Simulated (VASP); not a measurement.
# BaPtO3 (P1) in VASP: single point with PBE

Aim: the single point of BaPtO3 with PBE.

Everything below comes from runs of VASP 6.6.1. Logs are shortened: lines on timing, memory, paths and dates and some standing lists are left out, and cuts for length are marked.

**1. The structure**

The typed cell holds 5 atoms: a = 4.138 Å, b = 4.138 Å, c = 4.138 Å, α = 90.00°, β = 90.00°, γ = 90.00°.

The cell comes from a database or a generator and needn't be the stable form of this composition.

**2. Single point, PBE**

INCAR

```
SYSTEM = BaPtO3
  PREC = Accurate
  ENCUT = 520
  EDIFF = 1E-7
  ISMEAR = 0
  SIGMA = 0.1
  LREAL = .FALSE.
  LASPH = .TRUE.
  NELM = 100
  ALGO = Normal
  ISIF = 2
  LWAVE = .FALSE.
  LCHARG = .TRUE.
  GGA = PE
  LELF = .TRUE.
  LVHAR = .TRUE.
  NBANDS = 27
```

KPOINTS

```
regular mesh
0
G
  3 3 3
  0 0 0
```

POSCAR

```
BaPtO3
1.0
    4.1381810000      0.0000000000      0.0000000000
    0.0000000000      4.1381810000      0.0000000000
    0.0000000000      0.0000000000      4.1381810000
Pt Ba O
1 1 3
Direct
    0.4948490000      0.4980230000      0.4945590000
    0.0012570000      0.0012790000     -0.0076040000
    0.0082570000      0.4924440000      0.5048870000
    0.4887140000      0.0028860000      0.5168820000
    0.4897320000      0.5003730000      0.0099280000
```

Potentials or basis: VASP PAW PBE potentials, release 64 (Pt, Ba_sv, O).

The run is started by

```console
$ cat potpaw_PBE.64/Pt/POTCAR potpaw_PBE.64/Ba_sv/POTCAR potpaw_PBE.64/O/POTCAR > POTCAR
$ mpirun -np 1 vasp_std > vasp.out
```

OUTCAR:

```text
SYSTEM = BaPtO3
   PREC = Accurate
   ENCUT = 520
   EDIFF = 1E-7
   ISMEAR = 0
   LREAL = .FALSE.
   LASPH = .TRUE.
   NELM = 100
   ISIF = 2
   GGA = PE

 ion  position               nearest neighbor table
   1  0.495  0.498  0.495-   5 2.01   3 2.01   4 2.05   4 2.09   3 2.13   5 2.13   2 3.56   2 3.57
                             2 3.57   2 3.58   2 3.59   2 3.60   2 3.60   2 3.61
   2  0.001  0.001  0.992-   4 2.82   3 2.86   5 2.89   4 2.89   5 2.90   3 2.92   3 2.94   5 2.96
                             4 2.96   5 2.96   3 2.99   4 3.03   1 3.56   1 3.57   1 3.57   1 3.58
   3  0.008  0.492  0.505-   1 2.01   1 2.13   2 2.86   2 2.92   2 2.94   2 2.99
   4  0.489  0.003  0.517-   1 2.05   1 2.09   2 2.82   2 2.89   2 2.96   2 3.03
   5  0.490  0.500  0.010-   1 2.01   1 2.13   2 2.89   2 2.90   2 2.96   2 2.96

  LATTYP: Found a simple cubic cell.
 ALAT       =     4.1381810000

  Lattice vectors:

 A1 = (   4.1381810000,   0.0000000000,   0.0000000000)
 A2 = (   0.0000000000,   4.1381810000,   0.0000000000)
 A3 = (   0.0000000000,   0.0000000000,   4.1381810000)

Analysis of symmetry for initial positions (statically):
=====================================================================
 Subroutine PRICEL returns:
 Original cell was already a primitive cell.

 Routine SETGRP: Setting up the symmetry group for a
 simple cubic supercell.

 Subroutine GETGRP returns: Found  1 space group operations
 (whereof  1 operations were pure point group operations)
 out of a pool of 48 trial point group operations.

The static configuration has the point symmetry C_1 .

Analysis of symmetry for dynamics (positions and initial velocities):
=====================================================================
 Subroutine PRICEL returns:
 Original cell was already a primitive cell.

 Routine SETGRP: Setting up the symmetry group for a
 simple cubic supercell.

 Subroutine GETGRP returns: Found  1 space group operations
 (whereof  1 operations were pure point group operations)
 out of a pool of 48 trial point group operations.

The dynamic configuration has the point symmetry C_1 .

 Subroutine INISYM returns: Found  1 space group operations
 (whereof  1 operations are pure point group operations),
 and found     1 'primitive' translations

----------------------------------------------------------------------------------------

                                     Primitive cell

  volume of cell :      70.8645

  direct lattice vectors                    reciprocal lattice vectors
     4.138181000  0.000000000  0.000000000     0.241652069  0.000000000  0.000000000
     0.000000000  4.138181000  0.000000000     0.000000000  0.241652069  0.000000000
     0.000000000  0.000000000  4.138181000     0.000000000  0.000000000  0.241652069

  length of vectors
     4.138181000  4.138181000  4.138181000     0.241652069  0.241652069  0.241652069

  position of ions in fractional coordinates (direct lattice)
     0.494849000  0.498023000  0.494559000
     0.001257000  0.001279000  0.992396000
     0.008257000  0.492444000  0.504887000
     0.488714000  0.002886000  0.516882000
     0.489732000  0.500373000  0.009928000

  ion indices of the primitive-cell ions
   primitive index   ion index
                 1           1
                 2           2
                 3           3
                 4           4
                 5           5

----------------------------------------------------------------------------------------

 KPOINTS: regular mesh

Automatic generation of k-mesh.
 Grid dimensions read from file:
 generate k-points for:    3    3    3

 Generating k-lattice:

  Cartesian coordinates                     Fractional coordinates (reciprocal lattice)
     0.080550690  0.000000000  0.000000000     0.333333333  0.000000000  0.000000000
     0.000000000  0.080550690  0.000000000     0.000000000  0.333333333  0.000000000
     0.000000000  0.000000000  0.080550690     0.000000000  0.000000000  0.333333333

  Length of vectors
     0.080550690  0.080550690  0.080550690

  Shift w.r.t. Gamma in fractional coordinates (k-lattice)
     0.000000000  0.000000000  0.000000000

 Subroutine IBZKPT returns following result:
 ===========================================

 Found     14 irreducible k-points:

 Following reciprocal coordinates:
            Coordinates               Weight
  0.000000  0.000000  0.000000      1.000000
  0.333333  0.000000  0.000000      2.000000
  0.000000  0.333333  0.000000      2.000000
  0.000000  0.000000  0.333333      2.000000
  0.333333  0.333333  0.000000      2.000000
  0.000000  0.333333  0.333333      2.000000
  0.333333  0.000000  0.333333      2.000000
 -0.333333  0.333333  0.000000      2.000000
 -0.333333  0.000000  0.333333      2.000000
  0.000000 -0.333333  0.333333      2.000000
  0.333333  0.333333  0.333333      2.000000
 -0.333333  0.333333  0.333333      2.000000
 -0.333333 -0.333333  0.333333      2.000000
  0.333333 -0.333333  0.333333      2.000000
   k-points           NKPTS =     14   k-points in BZ     NKDIM =     14   number of bands    NBANDS=     27
   number of dos      NEDOS =    301   number of ions     NIONS =      5
   total plane-waves  NPLWV =  32768
   dimension x,y,z NGX =    32 NGY =   32 NGZ =   32
   dimension x,y,z NGXF=    64 NGYF=   64 NGZF=   64
   ions per type =               1   1   3
   NGX,Y,Z   is equivalent  to a cutoff of  12.86, 12.86, 12.86 a.u.
   NGXF,Y,Z  is equivalent  to a cutoff of  25.71, 25.71, 25.71 a.u.
 SYSTEM =  BaPtO3
   PREC   = accura    normal or accurate (medium, high low for compatibility)
   ISTART =      0    job   : 0-new  1-cont  2-samecut
   ICHARG =      2    charge: 1-file 2-atom 10-const
   ISPIN  =      1    spin polarized calculation?
   LNONCOLLINEAR =      F non collinear calculations
   LSORBIT =      F    spin-orbit coupling
   LASPH  =      T    aspherical Exc in radial PAW
   ENCUT  =  520.0 eV  38.22 Ry    6.18 a.u.   7.69  7.69  7.69*2*pi/ulx,y,z
   NELM   =    100;   NELMIN=  2; NELMDL= -5     # of ELM steps
   EDIFF  = 0.1E-06   stopping-criterion for ELM
   LREAL  =      F    real-space projection
   EDIFFG = 0.1E-05   stopping-criterion for IOM
   NSW    =      0    number of steps for IOM
   IBRION =     -1    ionic relax: 0-MD 1-quasi-New 2-CG
   NFREE  =      0    steps in history (QN), initial steepest desc. (CG)
   ISIF   =      2    stress and relaxation
   ISYM   =      2    0-nonsym 1-usesym 2-fastsym
   POTIM  = 0.5000    time-step for ionic-motion
   TEBEG  =    0.0;   TEEND  =   0.0 temperature during run
   PSTRESS=    0.0 pullay stress
   NELECT =      38.0000    total number of electrons
   NUPDOWN=      -1.0000    fix difference up-down
   EMIN   =  10.00;   EMAX   =-10.00  energy-range for DOS
   EFERMI =   0.00;   METHOD = LEGACY
   ISMEAR =     0;   SIGMA  =   0.10  broadening in eV -4-tet -1-fermi 0-gaus
   EFERMI_NEDOS =   21; number of points for ismear=-14 and -15
   IALGO  =     38    algorithm
   IMIX   =      4    mixing-type and parameters
     AMIX     =   0.40;   BMIX     =  1.00
     AMIX_MAG =   1.60;   BMIX_MAG =  1.00
  volume/ion in A,a.u.               =      14.17        95.64
  Fermi-wavevector in a.u.,A,eV,Ry     =   1.330025  2.513383 24.068259  1.768967
  Thomas-Fermi vector in A             =   2.459143
   LORBIT       =      0    0 simple, 1 ext, 2 COOP (PROOUT), +10 PAW based schemes
   GGA     = PE    functional components
   LHFCALC =     F    Hartree Fock is set to
   AEXX    =    0.0000 exact exchange contribution
   IVDW    =     0    specifies the selected vdW correction
   LEPSILON=     F    determine dielectric tensor
   LRPA    =     F    only Hartree local field effects (RPA)
 non-spin polarized calculation
 Gauss-broadening in eV      SIGMA  =   0.10
  energy-cutoff  :      520.00
  volume of cell :       70.86
 maximum number of plane-waves:      1935
   NGX = 15   NGY = 15   NGZ = 15

 number of electron      37.9999997 magnetization

 Free energy of the ion-electron system (eV)
  ---------------------------------------------------
  ext. energy  EPLUGINS =         0.00000000
  ---------------------------------------------------
  free energy    TOTEN  =       -29.19154717 eV

  energy without entropy =      -29.13678036  energy(sigma->0) =      -29.16416377

 E-fermi :   4.1822     XC(G=0): -11.0374

 val. band max:        4.0758196295   @ k =   0.3333   0.3333   0.3333
 cond. band min:       4.1912568999   @ k =   0.0000  -0.3333   0.3333
 fundamental gap:      0.1154372704
 Fermi energy:         4.1821754988

 k-point     1 :       0.0000    0.0000    0.0000
  band No.  band energies     occupation
      1     -21.5757      2.00000
      2     -13.8679      2.00000
      3     -13.1245      2.00000
      4     -13.0969      2.00000
      5      -6.7227      2.00000
      6      -6.7196      2.00000
[... 19 lines left out ...]
     26      11.5484      0.00000
     27      11.5610      0.00000

 k-point     2 :       0.3333    0.0000    0.0000
  band No.  band energies     occupation
      1     -21.5221      2.00000
      2     -13.8680      2.00000
      3     -13.0901      2.00000
      4     -12.9552      2.00000
      5      -6.6422      2.00000
      6      -6.6416      2.00000
[... 19 lines left out ...]
     26      12.1869      0.00000
     27      12.2109      0.00000

 k-point     3 :       0.0000    0.3333    0.0000
  band No.  band energies     occupation
      1     -21.5222      2.00000
      2     -13.8782      2.00000
      3     -13.1062      2.00000
      4     -12.9315      2.00000
      5      -6.6411      2.00000
      6      -6.6364      2.00000
[... 19 lines left out ...]
     26      12.1926      0.00000
     27      12.2214      0.00000

 k-point     4 :       0.0000    0.0000    0.3333
  band No.  band energies     occupation
      1     -21.5223      2.00000
      2     -13.8628      2.00000
      3     -13.0837      2.00000
      4     -12.9644      2.00000
      5      -6.6442      2.00000
      6      -6.6411      2.00000
[... 19 lines left out ...]
     26      12.1987      0.00000
     27      12.2333      0.00000

 k-point     5 :       0.3333    0.3333    0.0000
  band No.  band energies     occupation
      1     -21.4795      2.00000
      2     -13.6290      2.00000
      3     -13.0217      2.00000
      4     -12.9905      2.00000
      5      -6.7708      2.00000
      6      -6.6286      2.00000
[... 19 lines left out ...]
     26      12.3885      0.00000
     27      12.7925      0.00000

 k-point     6 :       0.0000    0.3333    0.3333
  band No.  band energies     occupation
      1     -21.4798      2.00000
      2     -13.6209      2.00000
      3     -13.0319      2.00000
      4     -12.9853      2.00000
      5      -6.7723      2.00000
      6      -6.6299      2.00000
[... 144 lines left out ...]
      1     -21.4437      2.00000
      2     -13.2805      2.00000
      3     -12.9728      2.00000
      4     -12.9486      2.00000
      5      -7.0306      2.00000
      6      -7.0218      2.00000
[... 19 lines left out ...]
     26      12.1559      0.00000
     27      14.3866      0.00000

 k-point    12 :      -0.3333    0.3333    0.3333
  band No.  band energies     occupation
      1     -21.4437      2.00000
      2     -13.2806      2.00000
      3     -12.9713      2.00000
      4     -12.9505      2.00000
      5      -7.0278      2.00000
      6      -7.0224      2.00000
[... 19 lines left out ...]
     26      12.1603      0.00000
     27      14.3791      0.00000

 k-point    13 :      -0.3333   -0.3333    0.3333
  band No.  band energies     occupation
      1     -21.4437      2.00000
      2     -13.2814      2.00000
      3     -12.9788      2.00000
      4     -12.9420      2.00000
      5      -7.0365      2.00000
      6      -7.0124      2.00000
[... 19 lines left out ...]
     26      12.1791      0.00000
     27      14.3470      0.00000

 k-point    14 :       0.3333   -0.3333    0.3333
  band No.  band energies     occupation
      1     -21.4437      2.00000
      2     -13.2797      2.00000
      3     -12.9812      2.00000
      4     -12.9411      2.00000
      5      -7.0391      2.00000
      6      -7.0125      2.00000
[... 19 lines left out ...]
     26      12.1693      0.00000
     27      14.4003      0.00000

------------------------ aborting loop because EDIFF is reached ----------------------------------------

  FORCE on cell =-STRESS in cart. coord.  units (eV):
  Direction    XX          YY          ZZ          XY          YZ          ZX
  --------------------------------------------------------------------------------------
  -------------------------------------------------------------------------------------
  Total        0.3525456     -0.0484253      0.3270386     -0.0171895     -0.0320161     -0.0805780
  in kB        7.9707181     -1.0948506      7.3940287     -0.3886387     -0.7238532     -1.8217918
  external PRESSURE =       4.7566321 kB  Pullay stress =       0.0000000 kB

 VOLUME and BASIS-vectors are now :
 -----------------------------------------------------------------------------
  energy-cutoff  :      520.00
  volume of cell :       70.86
      direct lattice vectors                 reciprocal lattice vectors
     4.138181000  0.000000000  0.000000000     0.241652069  0.000000000  0.000000000
     0.000000000  4.138181000  0.000000000     0.000000000  0.241652069  0.000000000
     0.000000000  0.000000000  4.138181000     0.000000000  0.000000000  0.241652069

 POSITION                                       TOTAL-FORCE (eV/Angst)
 -----------------------------------------------------------------------------------
      2.04777      2.06091      2.04657         0.527566      0.177548      0.540694
      0.00520      0.00529      4.10671        -0.080407     -0.040134      0.084076
      0.03417      2.03782      2.08931        -0.735119      0.078499      0.001025
      2.02239      0.01194      2.13895         0.152478     -0.245067     -0.092319
      2.02660      2.07063      0.04108         0.135482      0.029153     -0.533475
 -----------------------------------------------------------------------------------
    total drift:                               -0.000289     -0.000234     -0.000541

  FREE ENERGIE OF THE ION-ELECTRON SYSTEM (eV)
  ---------------------------------------------------
  free  energy   TOTEN  =       -29.1915471681 eV

  energy  without entropy=      -29.1367803650  energy(sigma->0) =      -29.16416377
```

Run time: 28 s. Hardware: 1 thread of Intel Xeon Platinum 8259CL at 2.50GHz (Skylake/Cascade Lake), shared host; peak memory 0.19 GiB.

Results:

| Property | Result |
| --- | --- |
| Free energy | -29.1915 eV |
| Pressure | 0.5 GPa |
| Largest force | 0.776 eV/Å |
| Band gap on the k mesh | none (metal or under the smearing width) |

Forces in eV/Å, atoms in the order of the input:
```
Pt   0.528  0.178  0.541
Ba  -0.080 -0.040  0.084
O   -0.735  0.078  0.001
O    0.152 -0.245 -0.092
O    0.135  0.029 -0.533
```

Levels at points of the mesh, in eV from the Fermi level:
```
           k point  band 17  band 18  band 19  band 20  band 21  band 22
(0.00, 0.00, 0.00)    -1.63    -1.33    -1.21    -0.93    -0.72     4.14
```

Caveat: the k mesh is coarse (spacing up to 0.51 Å⁻¹), so the values aren't converged.
